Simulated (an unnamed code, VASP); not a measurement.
# Cross-check of NaCl between VASP and the unnamed code, part 2 of 2

One calculation is typed for both programs; each brings its own data sets and cutoff. How far apart do they land? The cell is taken from a series of VASP runs on this material, whose earlier steps may have relaxed, scaled or displaced it; both programs get it as it stands. Other levels of theory on this material are compared in a session of their own.

VASP 6.6.1 and the unnamed code.

So far: Starting point; the unnamed code: band structure, PBEsol, spin-orbit coupling; VASP: band structure, PBEsol, spin-orbit coupling.

### 3. VASP: band structure, PBEsol, spin-orbit coupling (continued)

Level of this step: PBEsol, spin-orbit coupling; plane waves and PAW (Na_pv, Cl) (VASP).

Numbers of over 12 decimals in the logs are rounded to 6 here.

Parts of OUTCAR (step 3):

```text
ion  position               nearest neighbor table
   1  0.000  0.000  0.000-
   2  0.500  0.500  0.500-

  LATTYP: Found a simple cubic cell.
 ALAT       =     3.5021900000

 Subroutine GETGRP returns: Found 48 space group operations
 (whereof 48 operations were pure point group operations)

The static configuration has the point symmetry O_h .

 Found     35 irreducible k-points:

   k-points           NKPTS =     35   k-points in BZ     NKDIM =     35   number of bands    NBANDS=     26

   dimension x,y,z NGX =    24 NGY =   24 NGZ =   24
   dimension x,y,z NGXF=    48 NGYF=   48 NGZF=   48

   ENCUT  =  400.0 eV  29.40 Ry    5.42 a.u.   5.71  5.71  5.71*2*pi/ulx,y,z

   NELECT =      14.0000    total number of electrons

 k-points in reciprocal lattice and weights: Automatic mesh
   0.00000000  0.00000000  0.00000000       0.002
   0.12500000  0.00000000  0.00000000       0.012
   0.25000000  0.00000000  0.00000000       0.012
   0.37500000  0.00000000  0.00000000       0.012
   0.50000000  0.00000000  0.00000000       0.006
   0.12500000  0.12500000  0.00000000       0.023
   0.25000000  0.12500000  0.00000000       0.047
   0.37500000  0.12500000  0.00000000       0.047
   0.50000000  0.12500000  0.00000000       0.023
[...]
0.50000000  0.50000000  0.37500000       0.012
   0.50000000  0.50000000  0.50000000       0.002

 average (electrostatic) potential at core
       1 -47.2066       2 -93.1122

 E-fermi :   0.4552

 k-point     1 :       0.0000    0.0000    0.0000
  band No.  band energies     occupation
    ...
     10      -0.2127      1.00000
     11      -0.0869      1.00000
     12      -0.0869      1.00000
     13      -0.0869      1.00000
     14      -0.0869      1.00000
     15       4.2060      0.00000
     16       4.2060      0.00000
     17       8.7802      0.00000
     18       8.7802      0.00000
     19       8.7802      0.00000
    ...

 k-point     2 :       0.1250    0.0000    0.0000
  band No.  band energies     occupation
    ...
     10      -0.6408      1.00000
     11      -0.1315      1.00000
     12      -0.1315      1.00000
     13      -0.0533      1.00000
     14      -0.0533      1.00000
     15       4.6607      0.00000
     16       4.6607      0.00000
     17       8.9526      0.00000
     18       8.9526      0.00000
     19       9.1167      0.00000
    ...

 k-point     3 :       0.2500    0.0000    0.0000
  band No.  band energies     occupation
    ...
     10      -1.5876      1.00000
     11      -0.0538      1.00000
     12      -0.0538      1.00000
     13       0.0300      1.00000
     14       0.0300      1.00000
     15       5.5677      0.00000
     16       5.5677      0.00000
     17       9.4561      0.00000
     18       9.4561      0.00000
     19       9.6102      0.00000
    ...

  Total       -0.3727490     -0.3727490     -0.3727490      0.0000000     -0.0000000      0.0000000
  in kB      -13.9029802    -13.9029802    -13.9029802      0.0000000     -0.0000000      0.0000000
  external PRESSURE =     -13.9029802 kB  Pullay stress =       0.0000000 kB

  energy-cutoff  :      400.00
  volume of cell :       42.96
      direct lattice vectors                 reciprocal lattice vectors
     3.502190000  0.000000000  0.000000000     0.285535622  0.000000000  0.000000000
     0.000000000  3.502190000  0.000000000     0.000000000  0.285535622  0.000000000
     0.000000000  0.000000000  3.502190000     0.000000000  0.000000000  0.285535622

 POSITION                                       TOTAL-FORCE (eV/Angst)
 -----------------------------------------------------------------------------------
      0.00000      0.00000      0.00000         0.000000      0.000000      0.000000
      1.75110      1.75110      1.75110         0.000000      0.000000      0.000000
 -----------------------------------------------------------------------------------
    total drift:                                0.000000     -0.000000     -0.000000

  FREE ENERGIE OF THE ION-ELECTRON SYSTEM (eV)
  ---------------------------------------------------
  free  energy   TOTEN  =        -6.7247552012 eV

  energy  without entropy=       -6.7247552012  energy(sigma->0) =       -6.72475520

 Spin-Orbit-Coupling matrix elements
 Ion:    1  E_soc:     -0.0007311
 Ion:    2  E_soc:     -0.0029168

 total charge
# of ion       s       p       d       tot
------------------------------------------
    1        0.034   5.972   0.000   6.006
    2        1.582   3.529   0.000   5.111
--------------------------------------------------
tot          1.617   9.500   0.000  11.117

 magnetization (x)
# of ion       s       p       d       tot
------------------------------------------
    1        0.000   0.000   0.000   0.000
    2       -0.000   0.000   0.000  -0.000
--------------------------------------------------
tot         -0.000   0.000   0.000  -0.000

 magnetization (y)
# of ion       s       p       d       tot
------------------------------------------
    1        0.000   0.000   0.000   0.000
    2        0.000   0.000   0.000   0.000
--------------------------------------------------
tot          0.000   0.000   0.000   0.000

 magnetization (z)
# of ion       s       p       d       tot
------------------------------------------
    1        0.000   0.000   0.000   0.000
    2       -0.000   0.000   0.000   0.000
--------------------------------------------------
tot         -0.000   0.000   0.000   0.000

[... 3 further parts left out ...]
```

The run ends at a pressure of -1.39 GPa.

### 4. Comparison

Known differences besides the potentials themselves: spin-orbit coupling enters by fully relativistic files in the unnamed code and inside the spheres in VASP; the data sets hold 16 valence electrons in the unnamed code (fully relativistic PAW (standard-fr) files) and 14 in VASP; the cutoff is 420 eV in the unnamed code and 400 eV in VASP; the unnamed code makes its cores anew for this functional, VASP keeps those of its PBE data sets. Total energies have different zeros and are not compared.

Compared:

```csv
quantity,unnamed code,VASP,difference
pressure (GPa),-1.22,-1.39,+0.17
gap over the path points (eV),3.839,3.833,+0.005
```

Levels at points of the path, from each program's valence-band top (eV; 6 filled, then empty):

```csv
k (reciprocal lattice),unnamed code,VASP
0.000 0.000 0.000,-0.58 -0.58 -0.46 -0.46 -0.46 -0.46 3.84 3.84 8.35 8.35 8.35 8.35,-0.58 -0.58 -0.46 -0.46 -0.46 -0.46 3.83 3.83 8.41 8.41 8.41 8.41
0.000 0.100 0.000,-0.85 -0.85 -0.51 -0.51 -0.44 -0.44 4.14 4.14 8.46 8.46 8.57 8.57,-0.85 -0.85 -0.51 -0.51 -0.44 -0.44 4.14 4.14 8.52 8.52 8.63 8.63
0.000 0.200 0.000,-1.57 -1.57 -0.46 -0.46 -0.38 -0.38 4.82 4.82 8.78 8.78 9.04 9.04,-1.58 -1.58 -0.46 -0.46 -0.38 -0.38 4.81 4.81 8.85 8.85 9.10 9.10
0.000 0.300 0.000,-2.31 -2.31 -0.39 -0.39 -0.30 -0.30 5.59 5.59 9.20 9.20 9.28 9.28,-2.31 -2.31 -0.39 -0.39 -0.30 -0.30 5.58 5.58 9.23 9.23 9.37 9.37
0.000 0.433 0.000,-2.92 -2.92 -0.32 -0.32 -0.23 -0.23 6.53 6.53 8.66 8.66 10.07 10.07,-2.92 -2.92 -0.32 -0.32 -0.23 -0.23 6.54 6.54 8.66 8.66 10.19 10.19
0.000 0.500 0.000,-3.00 -3.00 -0.30 -0.30 -0.22 -0.22 6.73 6.73 8.49 8.49 10.25 10.25,-3.00 -3.00 -0.30 -0.30 -0.22 -0.22 6.74 6.74 8.49 8.49 10.38 10.38
0.100 0.500 0.000,-2.94 -2.94 -0.52 -0.52 -0.23 -0.23 7.02 7.02 8.16 8.16 10.46 10.46,-2.95 -2.95 -0.52 -0.52 -0.23 -0.23 7.03 7.03 8.17 8.17 10.59 10.59
0.200 0.500 0.000,-2.78 -2.78 -1.09 -1.09 -0.17 -0.17 7.30 7.30 7.69 7.69 10.65 10.65,-2.79 -2.79 -1.09 -1.09 -0.17 -0.17 7.32 7.32 7.70 7.70 10.68 10.68
0.333 0.500 0.000,-2.50 -2.50 -1.88 -1.88 -0.07 -0.07 6.08 6.08 8.72 8.72 10.73 10.73,-2.51 -2.51 -1.88 -1.88 -0.07 -0.07 6.10 6.10 8.75 8.75 10.73 10.73
0.433 0.500 0.000,-2.35 -2.35 -2.23 -2.23 -0.01 -0.01 5.52 5.52 9.44 9.44 10.84 10.84,-2.35 -2.35 -2.23 -2.23 -0.01 -0.01 5.54 5.54 9.48 9.48 10.84 10.84
```

Among the levels compared at these points, filled levels agree within 5 meV and empty ones within 129 meV.

### 5. Summary of results

| Property | Result |
| --- | --- |
| difference in gap over the path points (band structure, PBEsol, spin-orbit coupling) | 0.0052 eV |

In words: The difference in gap over the path points is 0.0052 eV (band structure, PBEsol, spin-orbit coupling), within the 0.08 eV picked in this series as the mark of a large difference. 4 further runs of this series are not shown here. How closely two codes agree says nothing of how well the functional describes the real material.

Measured cost of the runs behind these results (SCF and bands, PBEsol, spin-orbit, NaCl, 2 atoms, k-mesh 8×8×8), on shared hosts:

| program | cutoff | hardware | wall time |
| --- | --- | --- | --- |
| VASP | 400 eV | 4 MPI ranks of AMD EPYC 9R14 (Zen 4) | not given |
| unnamed code | 420 eV | 2 threads of Arm Neoverse N1 | 9.6 s |

[Lines on the potential files, build, host, timing and source positions are cut from VASP's logs without a mark.]

[Logs are printed without paths, hosts, clocks, repeated set-up lines and the standing remarks that a program may print on its own settings, such as how far it seeks lower states.]

[Hosts, paths, dates, database ids (printed as entryN), source tags and the programs' standing remarks are cut or masked in the printed files.]
